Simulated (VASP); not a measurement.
# Hf2SnC under strain, part 2 of 5

How does the pressure of Hf2SnC answer to a change of volume? The bands are shown for each cell. All runs use PBEsol. Left out of this account: at least 1 further run (fields: a reference on another mesh). The start is a computed cell from the Materials Project.

VASP 6.6.1; PBEsol; plane waves and PAW (Hf_pv, Sn_d, C).

Still holding for the runs below: Spin-orbit coupling is off here; it can split and shift levels that hold much weight on Hf and Sn by tenths of an eV or more.

So far, pressure (GPa): step 2 (bands, cell as listed) -2.95.

## (3) Bands, volume times 1.04

The cell is expanded evenly, with fractional positions held.

The input, INCAR:

```
SYSTEM = Hf2SnC
PREC = Accurate
ENCUT = 520
EDIFF = 1E-06
NELM = 100
ISMEAR = -1
SIGMA = 0.05
LREAL = .FALSE.
ALGO = Normal
GGA = PS
NBANDS = 59
LASPH = .TRUE.
LORBIT = 11
LWAVE = .FALSE.
LCHARG = .FALSE.
KPAR = 8
```

The input, POSCAR:

```
Hf2SnC
1.0
    3.3705704294      0.0000000000      0.0000000000
   -1.6852852147      2.9189996171      0.0000000000
    0.0000000000      0.0000000000     14.6059891638
Hf Sn C
4 2 2
Direct
    0.3333333300      0.6666666700      0.0843876500
    0.6666666700      0.3333333300      0.5843876500
    0.6666666700      0.3333333300      0.9156123500
    0.3333333300      0.6666666700      0.4156123500
    0.3333333300      0.6666666700      0.7500000000
    0.6666666700      0.3333333300      0.2500000000
    0.0000000000      0.0000000000      0.0000000000
    0.0000000000      0.0000000000      0.5000000000
```

The input, KPOINTS:

```
Automatic mesh
0
Gamma
10 10 2
0 0 0
```

The input, KPOINTS_OPT:

```
Line mode
12
Line-mode
Reciprocal
  0.00000000   0.00000000   0.00000000 GAMMA
  0.50000000   0.00000000   0.00000000 M

  0.50000000   0.00000000   0.00000000 M
  0.33333333   0.33333333   0.00000000 K

  0.33333333   0.33333333   0.00000000 K
  0.00000000   0.00000000   0.00000000 GAMMA

  0.00000000   0.00000000   0.00000000 GAMMA
  0.00000000   0.00000000   0.50000000 A

  0.00000000   0.00000000   0.50000000 A
  0.50000000   0.00000000   0.50000000 L

  0.50000000   0.00000000   0.50000000 L
  0.33333333   0.33333333   0.50000000 H

  0.33333333   0.33333333   0.50000000 H
  0.00000000   0.00000000   0.50000000 A

  0.50000000   0.00000000   0.50000000 L
  0.50000000   0.00000000   0.00000000 M

  0.33333333   0.33333333   0.00000000 K
  0.33333333   0.33333333   0.50000000 H
```

Potentials, in the order of the species: Hf_pv, Sn_d and C (PBE family, release 64).

On the command line:

```sh
$ mpirun -np 8 vasp_std
```

Log:

```text
[banner, memory and clock lines left out]
running    8 mpi-ranks, on    1 nodes
 distrk:  each k-point on    1 cores,    8 groups
 distr:  one band on    1 cores,    1 groups

 POSCAR found type information on POSCAR HfSnC
 POSCAR found :  3 types and       8 ions
 [... a notice as in an earlier step ...]

 [... a notice as in an earlier step ...]

 LDA part: xc-table for (Slater+PW92), standard interpolation
 POSCAR, INCAR and KPOINTS ok, starting setup
 FFT: planning ... GRIDC
 FFT: planning ... GRID_SOFT
 FFT: planning ... GRID
 WAVECAR not read
 entering main loop
       N       E                     dE             d eps       ncg     rms          rms(c)
DAV:   1     0.688839627459E+03    0.68884E+03   -0.35576E+04  3552   0.162E+03
DAV:   2     0.206757448854E+02   -0.66816E+03   -0.62290E+03  3336   0.486E+02
DAV:   3    -0.788755180067E+02   -0.99551E+02   -0.94575E+02  3810   0.142E+02
DAV:   4    -0.852047161809E+02   -0.63292E+01   -0.62079E+01  4256   0.346E+01
DAV:   5    -0.854244318046E+02   -0.21972E+00   -0.21914E+00  4240   0.692E+00    0.987E+01
DAV:   6    -0.764393193965E+02    0.89851E+01   -0.21531E+01  3941   0.163E+01    0.580E+01
DAV:   7    -0.765371466290E+02   -0.97827E-01   -0.59657E+00  3901   0.830E+00    0.183E+01
DAV:   8    -0.764989265928E+02    0.38220E-01   -0.50905E-01  3825   0.273E+00    0.353E+00
DAV:   9    -0.764778333109E+02    0.21093E-01   -0.10805E-01  4149   0.134E+00    0.201E+00
DAV:  10    -0.764758952149E+02    0.19381E-02   -0.21988E-02  4047   0.656E-01    0.118E+00
DAV:  11    -0.764753823565E+02    0.51286E-03   -0.26512E-03  4000   0.238E-01    0.329E-01
DAV:  12    -0.764753919388E+02   -0.95823E-05   -0.34299E-04  4033   0.648E-02    0.185E-01
DAV:  13    -0.764753691318E+02    0.22807E-04   -0.10819E-04  4048   0.338E-02    0.219E-02
DAV:  14    -0.764753691771E+02   -0.45330E-07   -0.10947E-05  3615   0.119E-02    0.237E-02
DAV:  15    -0.764753686307E+02    0.54642E-06   -0.12777E-06  2698   0.347E-03
   1 F= -.76475369E+02 E0= -.76464815E+02  d E =-.211064E-01
 Start KPOINTS_OPT (optional k-point list driver)
k-point batch [1-28\108]
       N       E                     dE             ncg
DAV:   1    -0.129567632431E+03   -0.60235E+05     3560
DAV:   2    -0.188106130364E+05   -0.18681E+05     3344
DAV:   3    -0.215623802272E+05   -0.27518E+04     3733
DAV:   4    -0.217354519257E+05   -0.17307E+03     4192
DAV:   5    -0.217414394043E+05   -0.59875E+01     4248
DAV:   6    -0.217416536227E+05   -0.21422E+00     4366
DAV:   7    -0.217416647555E+05   -0.11133E-01     4938
DAV:   8    -0.217416648137E+05   -0.58256E-04     4264
DAV:   9    -0.217416648148E+05   -0.10522E-05     2951
DAV:  10    -0.217416648151E+05   -0.29027E-06     2737
[...]
k-point batch [85-108\108]
       N       E                     dE             ncg
DAV:   1     0.156394255072E+03   -0.69152E+05     3057
DAV:   2    -0.154771582718E+05   -0.15634E+05     2856
DAV:   3    -0.177442564960E+05   -0.22671E+04     3158
DAV:   4    -0.178813412802E+05   -0.13708E+03     3616
DAV:   5    -0.178861086354E+05   -0.47674E+01     3680
DAV:   6    -0.178862808660E+05   -0.17223E+00     3703
DAV:   7    -0.178862887439E+05   -0.78779E-02     4245
DAV:   8    -0.178862887895E+05   -0.45583E-04     3668
DAV:   9    -0.178862887902E+05   -0.76332E-06     2533
```

Elapsed: 2 min, on 8 MPI ranks of Intel Xeon 6975P-C (Granite Rapids), shared host; peak memory 4.4 GiB; 13 min of CPU time.

From OUTCAR (step 3):

```text
  LATTYP: Found a hexagonal cell.
 ALAT       =     3.3705704294
 C/A-ratio  =     4.3333879145

 Found     28 irreducible k-points:

   dimension x,y,z NGX =    28 NGY =   28 NGZ =  112
   dimension x,y,z NGXF=    56 NGYF=   56 NGZF=  224

   ENCUT  =  520.0 eV  38.22 Ry    6.18 a.u.   6.27  6.27 27.16*2*pi/ulx,y,z

   NELECT =      76.0000    total number of electrons

 E-fermi :   6.9575

 k-point     1 :       0.0000    0.0000    0.0000
  band No.  band energies     occupation
    ...
     31       3.9166      2.00000
     32       3.9438      2.00000
     33       3.9438      2.00000
     34       4.4735      2.00000
     35       6.9805      0.77449
     36       7.6839      0.00000
     37       7.7886      0.00000
     38       7.7886      0.00000
     39       7.8321      0.00000
     40       7.8321      0.00000
    ...

 k-point     2 :       0.1000   -0.0000    0.0000
  band No.  band energies     occupation
    ...
     30       3.6419      2.00000
     31       3.9640      2.00000
     32       3.9875      2.00000
     33       4.2314      2.00000
     34       4.5112      2.00000
     35       7.0343      0.35440
     36       7.2758      0.00343
     37       7.3610      0.00063
     38       7.7592      0.00000
     39       7.9321      0.00000
    ...

  Total       -7.7645679     -7.7645679     -7.6204923      0.0000000      0.0000000      0.0000000
  in kB      -86.5684135    -86.5684135    -84.9620912      0.0000000      0.0000000      0.0000000
  external PRESSURE =     -86.0329727 kB  Pullay stress =       0.0000000 kB

  energy-cutoff  :      520.00
  volume of cell :      143.70
      direct lattice vectors                 reciprocal lattice vectors
     3.370570429  0.000000000  0.000000000     0.296685686  0.171291561  0.000000000
    -1.685285215  2.918999617  0.000000000     0.000000000  0.342583121  0.000000000
     0.000000000  0.000000000 14.605989164     0.000000000  0.000000000  0.068465065

 POSITION                                       TOTAL-FORCE (eV/Angst)
 -----------------------------------------------------------------------------------
     -0.00000      1.94600      1.23257         0.000000      0.000000     -0.422027
      1.68529      0.97300      8.53556        -0.000000     -0.000000     -0.422027
      1.68529      0.97300     13.37342        -0.000000     -0.000000      0.422027
     -0.00000      1.94600      6.07043         0.000000      0.000000      0.422027
     -0.00000      1.94600     10.95449        -0.000000      0.000000     -0.000000
      1.68529      0.97300      3.65150        -0.000000     -0.000000     -0.000000
      0.00000      0.00000      0.00000        -0.000000      0.000000     -0.000000
      0.00000      0.00000      7.30299         0.000000      0.000000     -0.000000
 -----------------------------------------------------------------------------------
    total drift:                               -0.000009      0.000005     -0.000000

  FREE ENERGIE OF THE ION-ELECTRON SYSTEM (eV)
  ---------------------------------------------------
  free  energy   TOTEN  =       -76.4753686307 eV

  energy  without entropy=      -76.4542622140  energy(sigma->0) =      -76.46481542

 total charge
# of ion       s       p       d       tot
------------------------------------------
    1        0.299   6.473   1.658   8.430
    2        0.299   6.473   1.658   8.430
    3        0.299   6.473   1.658   8.430
    4        0.299   6.473   1.658   8.430
    5        1.166   1.206   9.988  12.360
    6        1.166   1.206   9.988  12.360
    7        0.858   1.498   0.000   2.356
    8        0.858   1.498   0.000   2.356
--------------------------------------------------
tot          5.246  31.302  26.607  63.155

[... 3 parts as in an earlier step ...]

[... 7 further parts left out ...]
```

This step gave:

- free energy (TOTEN): -76.4754 eV
- energy at zero smearing: -76.4648 eV
- Fermi energy: 6.957 eV
- pressure: -8.603 GPa

Electronic bands along the path, in eV, zero at the Fermi level; # counts the bands kept in this run:

| point | #11 | #12 | #13 | #14 | #15 | #16 | #17 | #18 |
| --- | --- | --- | --- | --- | --- | --- | --- | --- |
| Γ | 0.02 | 0.73 | 0.83 | 0.83 | 0.87 | 0.87 | 2.15 | 2.15 |
| 0.55 of the way | -1.49 | -1.11 | -1.06 | -0.77 | 1.23 | 1.27 | 1.65 | 1.91 |
| M | -2.23 | -2.07 | -1.87 | -1.83 | 1.15 | 1.45 | 2.05 | 2.21 |
| 0.45 of the way | -2.12 | -2.09 | -1.72 | -1.24 | -0.39 | 0.64 | 1.41 | 1.43 |
| K | -2.61 | -2.38 | -2.11 | -2.11 | -0.56 | 0.86 | 1.01 | 1.01 |
| 0.45 of the way | -1.77 | -1.32 | -0.66 | -0.66 | 0.03 | 0.11 | 0.67 | 1.68 |
| Γ | 0.02 | 0.73 | 0.83 | 0.83 | 0.87 | 0.87 | 2.15 | 2.15 |
| 0.45 of the way | 0.14 | 0.66 | 0.84 | 0.84 | 0.87 | 0.87 | 2.19 | 2.19 |
| A | 0.43 | 0.43 | 0.85 | 0.85 | 0.85 | 0.85 | 2.32 | 2.32 |
| 0.45 of the way | -0.88 | -0.88 | -0.30 | -0.30 | 1.29 | 1.29 | 1.37 | 1.37 |
| L | -2.14 | -2.14 | -1.84 | -1.84 | 1.66 | 1.66 | 1.69 | 1.69 |
| 0.45 of the way | -2.11 | -2.11 | -1.49 | -1.49 | 0.10 | 0.10 | 1.44 | 1.44 |
| H | -2.66 | -2.66 | -2.06 | -2.06 | 0.02 | 0.02 | 0.97 | 0.97 |
| 0.45 of the way | -1.58 | -1.58 | -0.50 | -0.50 | -0.17 | -0.17 | 1.47 | 1.47 |
| A | 0.43 | 0.43 | 0.85 | 0.85 | 0.85 | 0.85 | 2.32 | 2.32 |
| jump to L | -2.14 | -2.14 | -1.84 | -1.84 | 1.66 | 1.66 | 1.69 | 1.69 |
| 0.45 of the way | -2.19 | -2.09 | -1.86 | -1.83 | 1.32 | 1.52 | 1.90 | 2.01 |
| M | -2.23 | -2.07 | -1.87 | -1.83 | 1.15 | 1.45 | 2.05 | 2.21 |
| jump to K | -2.61 | -2.38 | -2.11 | -2.11 | -0.56 | 0.86 | 1.01 | 1.01 |
| 0.45 of the way | -2.64 | -2.46 | -2.09 | -2.09 | -0.42 | 0.58 | 1.00 | 1.00 |
| H | -2.66 | -2.66 | -2.06 | -2.06 | 0.02 | 0.02 | 0.97 | 0.97 |

Of the projections kept (Hf, Sn, C), the largest for each band there, as a share of the weight inside these atoms' spheres; weight between the spheres isn't counted:

| point | #11 | #12 | #13 | #14 | #15 | #16 | #17 | #18 |
| --- | --- | --- | --- | --- | --- | --- | --- | --- |
| Γ | Hf 0.87 | Hf 0.98 | Hf 0.99 | Hf 0.99 | Hf 1.00 | Hf 1.00 | Hf 0.90 | Hf 0.90 |
| M | Hf 0.61 | Hf 0.56 | Hf 0.98 | Hf 0.93 | Hf 0.81 | Hf 0.54 | Sn 0.55 | Hf 0.72 |
| K | Sn 0.52 | Hf 0.40 | Hf 0.62 | Hf 0.62 | Hf 0.94 | Hf 0.83 | Hf 0.80 | Hf 0.80 |
| Γ | Hf 0.87 | Hf 0.98 | Hf 0.99 | Hf 0.99 | Hf 1.00 | Hf 1.00 | Hf 0.90 | Hf 0.90 |
| A | Hf 0.93 | Hf 0.93 | Hf 0.99 | Hf 0.99 | Hf 0.99 | Hf 0.99 | Hf 0.93 | Hf 0.93 |
| L | Hf 0.59 | Hf 0.59 | Hf 0.95 | Hf 0.95 | Hf 0.76 | Hf 0.76 | Hf 0.49 | Hf 0.49 |

Force by atom:

| atom | x (eV/Å) | y (eV/Å) | z (eV/Å) | size |
| --- | --- | --- | --- | --- |
| Hf1 | 0.000 | 0.000 | -0.422 | 0.422 |
| Hf2 | 0.000 | 0.000 | -0.422 | 0.422 |
| Hf3 | 0.000 | 0.000 | 0.422 | 0.422 |
| Hf4 | 0.000 | 0.000 | 0.422 | 0.422 |
| Sn5 | 0.000 | 0.000 | 0.000 | 0.000 |
| Sn6 | 0.000 | 0.000 | 0.000 | 0.000 |
| C7 | 0.000 | 0.000 | 0.000 | 0.000 |
| C8 | 0.000 | 0.000 | 0.000 | 0.000 |

 The pressure is -8.60 GPa.

For the pressure, step 2 gave -2.95 GPa; this run, with cell volume +4.0 %, gives -8.60 GPa.

(Continued in part 3 of 5.)

[Lines on the potential files, build, host, timing and source positions are cut from VASP's logs without a mark.]

[Logs are printed without paths, hosts, clocks, repeated set-up lines and the standing remarks that a program may print on its own settings, such as how far it seeks lower states.]

[Hosts, paths, dates, database ids (printed as entryN), source tags and the programs' standing remarks are cut or masked in the printed files.]

[A measured line is paired with the nearest computed mode of its activity, which favours agreement.]

[In band tables of VASP the shares of atoms and orbitals are scaled to a sum of 1 inside the atoms' spheres.]
